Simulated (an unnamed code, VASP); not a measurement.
# AlCu in two plane-wave programs, part 2 of 2

Wanted: the spread between two codes on one cell, functional and k mesh. The cell is taken from a series of runs on this material, whose earlier steps may have relaxed, scaled, displaced or heated it; both programs get it as it stands.

VASP 6.6.1 and the unnamed code.

So far: The structure; VASP: zone-centre phonons, PBEsol.

### Step 3. The unnamed code: zone-centre phonons, PBEsol

Level of this step: the unnamed code beside VASP: Kohn-Sham DFT, plane waves, PBEsol (unnamed code).

The unnamed code runs on its default PAW (the set named soft_2) files.

The same cell, functional, mesh and smearing now go to the unnamed code, which takes its cutoff from its data sets.

File input.yaml:

```yaml
crystal:
  lattice:
    - [-2.7285024118, 0.0, 0.0]
    - [0.0, -3.0162778987, -3.0162824697]
    - [0.0, -3.145449725, 3.145454296]
  atoms:
    - { symbol: Al, position: [0.0, 0.4999990128, 0.5527788562] }
    - { symbol: Al, position: [0.0, 1.0000009872, -0.0527788562] }
    - { symbol: Cu, position: [0.5, -5.463e-07, 0.4340494536] }
    - { symbol: Cu, position: [0.5, 0.5000005463, 0.0659505464] }
kpoints:
  mp_grid: { grid: [14, 10, 10] }
hamiltonian:
  xc: pbesol
scf:
  occupations: { method: methfessel_paxton, width: 0.15 }
output:
  eigenvalues: true
phonons:
  method: dfpt
```

The run is started by

```console
> dft run input.yaml --threads 4 --pin off --max-ram 7168MiB --backend cpu --events-out ev --progress --plain --runs-dir out
```

Numbers of over 12 decimals in the logs are rounded to 6 here.

Log:

```text
Warning: the atoms were moved onto the symmetric positions of the space group found under crystal.symmetry.tolerance 1.0e-5 (fractional; no operation is sought that the atoms, as they stand in a round, miss by more than twice it, and no atom is moved by as much as it), and the run uses the moved positions. Before a round's move an operation carried an atom to 8.42e-6 Å from where it should land, the largest such dist [...]
zone centre: on kpoints.mp_grid the ground state, and the responses unless they are solved on pairs of k-points, stand on 416 of the mesh's 1400 k-points, reduced under 2 symmetry operations, with k and −k counted as one. Each operation leaves every solved displacement unchanged or reverses it
Engine: dft, x86_64-unknown-linux-gnu
Pseudopotentials: kind: paw
Pseudopotential: Al, paw, valence charge 3, recommended cutoff 420 eV (normal), Al.paw
Pseudopotential: Cu, paw, valence charge 19, recommended cutoff 420 eV (normal), Cu.paw
Functional definition: PBEsol
  exchange = pbesol_x
  correlation = pbesol_c
Crystal: 4 atoms, lattice volume = 51.774 Å³
Basis set: ecut = 420 eV, 1025 PW (Γ), exchange–correlation on 40×60×60 points (8 copies of the dense FFT grid, shifted against one another)
Bands: 27, of which v1, the nominal top of the filled ones, is band 22 counted from 1 (21 counted from 0)
Symmetry: 8 space group operations
k-points: 416 of 1400 (irreducible under 2 space group operations, time reversal used)
Non-local potential: Al, projectors of the file, l = 0: 2, l = 1: 2, l = 2: 1
Non-local potential: Cu, projectors of the file, l = 0: 3, l = 1: 2, l = 2: 3, l = 3: 1
PAW form: soft (Blöchl's): semilocal exchange-correlation on the pseudo side does not see the compensation charge
PAW frozen core: Al, regenerated for the run's functional, and the local potential with it (the file was generated under x = pbe(κ = 0.804, μ = 0.219515), c = pbe(β = 0.066725))
PAW frozen core: Cu, regenerated for the run's functional, and the local potential with it (the file was generated under x = pbe(κ = 0.804, μ = 0.219515), c = pbe(β = 0.066725))
PAW one-centre angular grid: Al, 110 points (default); XC on 64 Gauss nodes
PAW one-centre angular grid: Cu, 590 points (default); XC on 64 Gauss nodes
Initial density: superposition of atomic densities (neutral atoms: chi_scale 0, normalization atom), corrected by the library's trained network
Initial wavefunctions: pseudopotential atomic-orbital guess
Functional: x = pbesol(κ = 0.804, μ = 0.123457), c = pbesol(β = 0.046)
SCF iter   1: F=—  HF=-14227.425675 eV  |F-HF|=—  |Δ(HF+E_count)|=         —  Δρ=1.59e-2  dr2=6.93e-2  ethr=1.77e-3  ⟨swp⟩=5.3  Hψ=47583  notcnv=0
preconditioner: auto → Kerker (q_TF=auto, 2.655 Å⁻¹)  [metal: Δε(μ)=0.020 eV  Ē_g=8.030 eV  σ=0.150 eV  W_gap=0.11  n_scr=10 (ndim 8)  ℏωp=27.3 eV  f_vac=0.000  D(μ)=0.68/eV (n_scr^D=4)]
SCF iter   2: F=—  HF=-14227.412805 eV  |F-HF|=—  |Δ(HF+E_count)|=   1.29e-2  S|Δr|=    0.00e0  Δρ=1.46e-3  dr2=8.79e-4  ethr=1.58e-4  ⟨swp⟩=2.0  Hψ=20477  notcnv=0  defer=53
SCF iter   3: F=—  HF=-14227.411920 eV  |F-HF|=—  |Δ(HF+E_count)|=   8.85e-4  S|Δr|=    0.00e0  Δρ=1.90e-3  dr2=1.17e-3  ethr=2.00e-6  ⟨swp⟩=2.0  Hψ=19469  notcnv=0  defer=53
SCF iter   4: F=—  HF=-14227.411618 eV  |F-HF|=—  |Δ(HF+E_count)|=   3.02e-4  S|Δr|=    0.00e0  Δρ=6.82e-4  dr2=1.67e-4  ethr=2.00e-6  ⟨swp⟩=2.1  Hψ=16025  notcnv=0  defer=53
SCF iter   5: F=—  HF=-14227.411582 eV  |F-HF|=—  |Δ(HF+E_count)|=   3.62e-5  S|Δr|=    0.00e0  Δρ=2.00e-4  dr2=1.63e-5  ethr=3.80e-7  ⟨swp⟩=2.0  Hψ=15584  notcnv=0  defer=53
SCF iter   6: F=—  HF=-14227.411572 eV  |F-HF|=—  |Δ(HF+E_count)|=   1.02e-5  S|Δr|=    0.00e0  Δρ=2.56e-5  dr2=4.28e-7  ethr=3.71e-8  ⟨swp⟩=2.4  Hψ=16650  notcnv=0  defer=53
SCF iter   7: F=—  HF=-14227.411575 eV  |F-HF|=—  |Δ(HF+E_count)|=   3.12e-6  S|Δr|=    0.00e0  Δρ=3.53e-6  dr2=9.65e-9  ethr=9.73e-10  ⟨swp⟩=2.0  Hψ=16376  notcnv=0  defer=53
SCF iter   8: F=—  HF=-14227.411575 eV  |F-HF|=—  |Δ(HF+E_count)|=   3.95e-9  S|Δr|=    0.00e0  Δρ=7.68e-7  dr2=3.59e-10  ethr=2.19e-11  ⟨swp⟩=2.0  Hψ=16486  notcnv=0  defer=53
SCF iter   9: F=-14227.411575 eV  HF=-14227.411575 eV  |F-HF|=3.64e-12  |Δ(HF+E_count)|=  1.55e-10  S|Δr|=    0.00e0  Δρ=1.34e-7  dr2=6.95e-12  ethr=1.00e-12  ⟨swp⟩=6.0  Hψ=59673  notcnv=0
SCF 1 converged in 9 iterations: F = -14227.411575 eV  dr2 = 6.95e-12
  greatest PAW one-centre occupation: 1.000 electrons in one spin orbital (limit 2), on the Cu atom at site 3 (counted from 0), in its partial waves of l = 0
DFPT response loops at Γ: preconditioner auto → Kerker (q_TF=auto, 2.655 Å⁻¹) (partly filled bands, converged f_vac=0.000); β = 1.00, the filter's whole step (`scf.mixing.beta` (0.50) is not read by the response loops under this deck's `scf.mixing.preconditioner`; to damp them name `kerker` or `kerker_dos`, under which they read `scf.mixing.beta`, and type it under 1.00, their step now; both keys bind the ground state too); Broyden in place of MSR1
SCF converged after 9 iterations
Stability not checked: this state was not tested for a lower state beside it, because cold or Methfessel-Paxton smearing, or corrected tetrahedra, fill the levels in a way that the test cannot read (fill_not_monotonic; see scf.lower_state_search)
Free energy (F): -14227.411575 eV
Harris-Foulkes:  -14227.411575 eV  (|F-HF|=3.64e-12)
Internal energy: -14227.411968 eV  (E = F + TS)
E sigma→0 (E₀):  -14227.411673 eV
Entropy (-TS):   0.000394 eV (0.098 meV/atom)
Fermi energy:    13.443058 eV
--- Per-component energies (eV) ---
  E_band       = -843.344398
  E_kinetic    = 649.925519
  E_local      = -10521.377728  (includes V_loc(G=0)·N_el)
  E_nonlocal   = 797.544682
  E_hartree    = 4710.633998
  E_xc         = -259.770345
  E_vxc        = -292.969559  (∫ρ·V_xc dr)
  E_paw        = -4157.574151  (= ΣΔE_a)
  E_vpaw       = -897.735950  (= ΣTr[D̂ρ^β])
  E_aug_tail   = 0.000535  (compensation charges beyond the density's cutoff)
  E_ewald      = -5447.245160
  E_core_change = 0.450682  (= ΣΔE_core)
  E_smearing   = 0.000394  (= −TS)
  E_closure    = 0.000000  (closes the sum)
  Σ components = -14227.411575   (vs F -14227.411575, Δ=0.00e0)
--- Band table (eV; the first three rows and the last of 416) ---
  k-point 0: bands = [... 18 lower, 9.7809, 9.8613, 10.1492, 11.4661, 12.9215, 16.7061, 17.0883, 18.7770, ... 1 higher]
  k-point 1: bands = [... 18 lower, 9.8584, 9.9493, 10.0069, 12.0323, 13.0004, 16.1213, 16.6483, 19.4725, ... 1 higher]
  k-point 2: bands = [... 18 lower, 9.7589, 9.8506, 10.4565, 12.6573, 13.6389, 15.1351, 15.9443, 20.7854, ... 1 higher]
  k-point 415: bands = [... 18 lower, 10.3913, 10.3913, 10.5764, 10.5764, 13.1457, 13.1457, 13.7799, 13.7799, ... 1 higher]
--- Phonons (Γ-DFPT): 4 representative perturbations + reference, on 416 of 1400 k-points (Σ response iterations 15) ---
  k mesh reduced under 2 symmetry operations, with k and −k counted as one. Each operation leaves every solved displacement unchanged or reverses it
  ASR residual: 6.817e-5 → 0.000e0 eV/Å²; symmetrization residual: 1.289e-5 eV/Å²
  ASR residual per site (eV/Å²): 6.82e-5 6.82e-5 1.67e-5 1.67e-5
  Γ frequencies (cm⁻¹): 0.00 0.00 0.00 112.04 125.59 134.18 198.34 222.26 241.74 252.67 314.22 326.62
  non-analytic LO–TO correction: not included (Born effective charges unavailable; polar crystals: no LO–TO splitting at Γ)
```

The job ended after 76 s (4 threads of Intel Xeon 6975P-C (Granite Rapids), shared host).

### Step 4. Differences

Known differences besides the potentials themselves: the data sets hold 44 valence electrons in the unnamed code (on its default PAW (the set named soft_2) files) and 28 in VASP; the cutoff is 420 eV in the unnamed code and 600 eV in VASP; the unnamed code makes its cores anew for this functional, VASP keeps those of its PBE data sets. Total energies have different zeros and are not compared.

Both answers:

```
             quantity  unnamed  VASP  difference
optical mode 1 (cm⁻¹)   112.0  110.2     +1.68 %
optical mode 2 (cm⁻¹)   125.6  124.8     +0.63 %
optical mode 3 (cm⁻¹)   134.2  133.7     +0.39 %
optical mode 4 (cm⁻¹)   198.3  199.1     -0.36 %
optical mode 5 (cm⁻¹)   222.3  222.9     -0.28 %
optical mode 6 (cm⁻¹)   241.7  242.1     -0.16 %
optical mode 7 (cm⁻¹)   252.7  253.6     -0.37 %
optical mode 8 (cm⁻¹)   314.2  315.1     -0.29 %
optical mode 9 (cm⁻¹)   326.6  327.7     -0.31 %
```

Modes are paired by rising frequency, not by their patterns, so a pair may set unlike modes beside each other; they are those without the splitting of longitudinal modes.

### Step 5. What came out

- r.m.s. difference of the optical zone-centre modes, each program's sorted by frequency (zone-centre phonons, PBEsol): 0.95 cm⁻¹
- difference in optical mode 1 (zone-centre phonons, PBEsol): +1.7 %

In words: The r.m.s. difference of the optical zone-centre modes, each program's sorted by frequency is 0.95 cm⁻¹ (zone-centre phonons, PBEsol). The data sets hold unlike numbers of valence electrons (44 in the unnamed code and 28 in VASP), so part of the differences may come from the potentials. Among the rows given in per cent, the largest difference of the zone-centre phonons, PBEsol pair is in optical mode 1, +1.7 %. How closely two codes agree says nothing of how well the functional describes the real material.

[Lines on the potential files, build, host, timing and source positions are cut from VASP's logs without a mark.]

[Logs are printed without paths, hosts, clocks, repeated set-up lines and the standing remarks that a program may print on its own settings, such as how far it seeks lower states.]

[Hosts, paths, dates, database ids (printed as entryN), source tags and the programs' standing remarks are cut or masked in the printed files.]

[VASP runs that did not converge can be left out without a line of their own.]
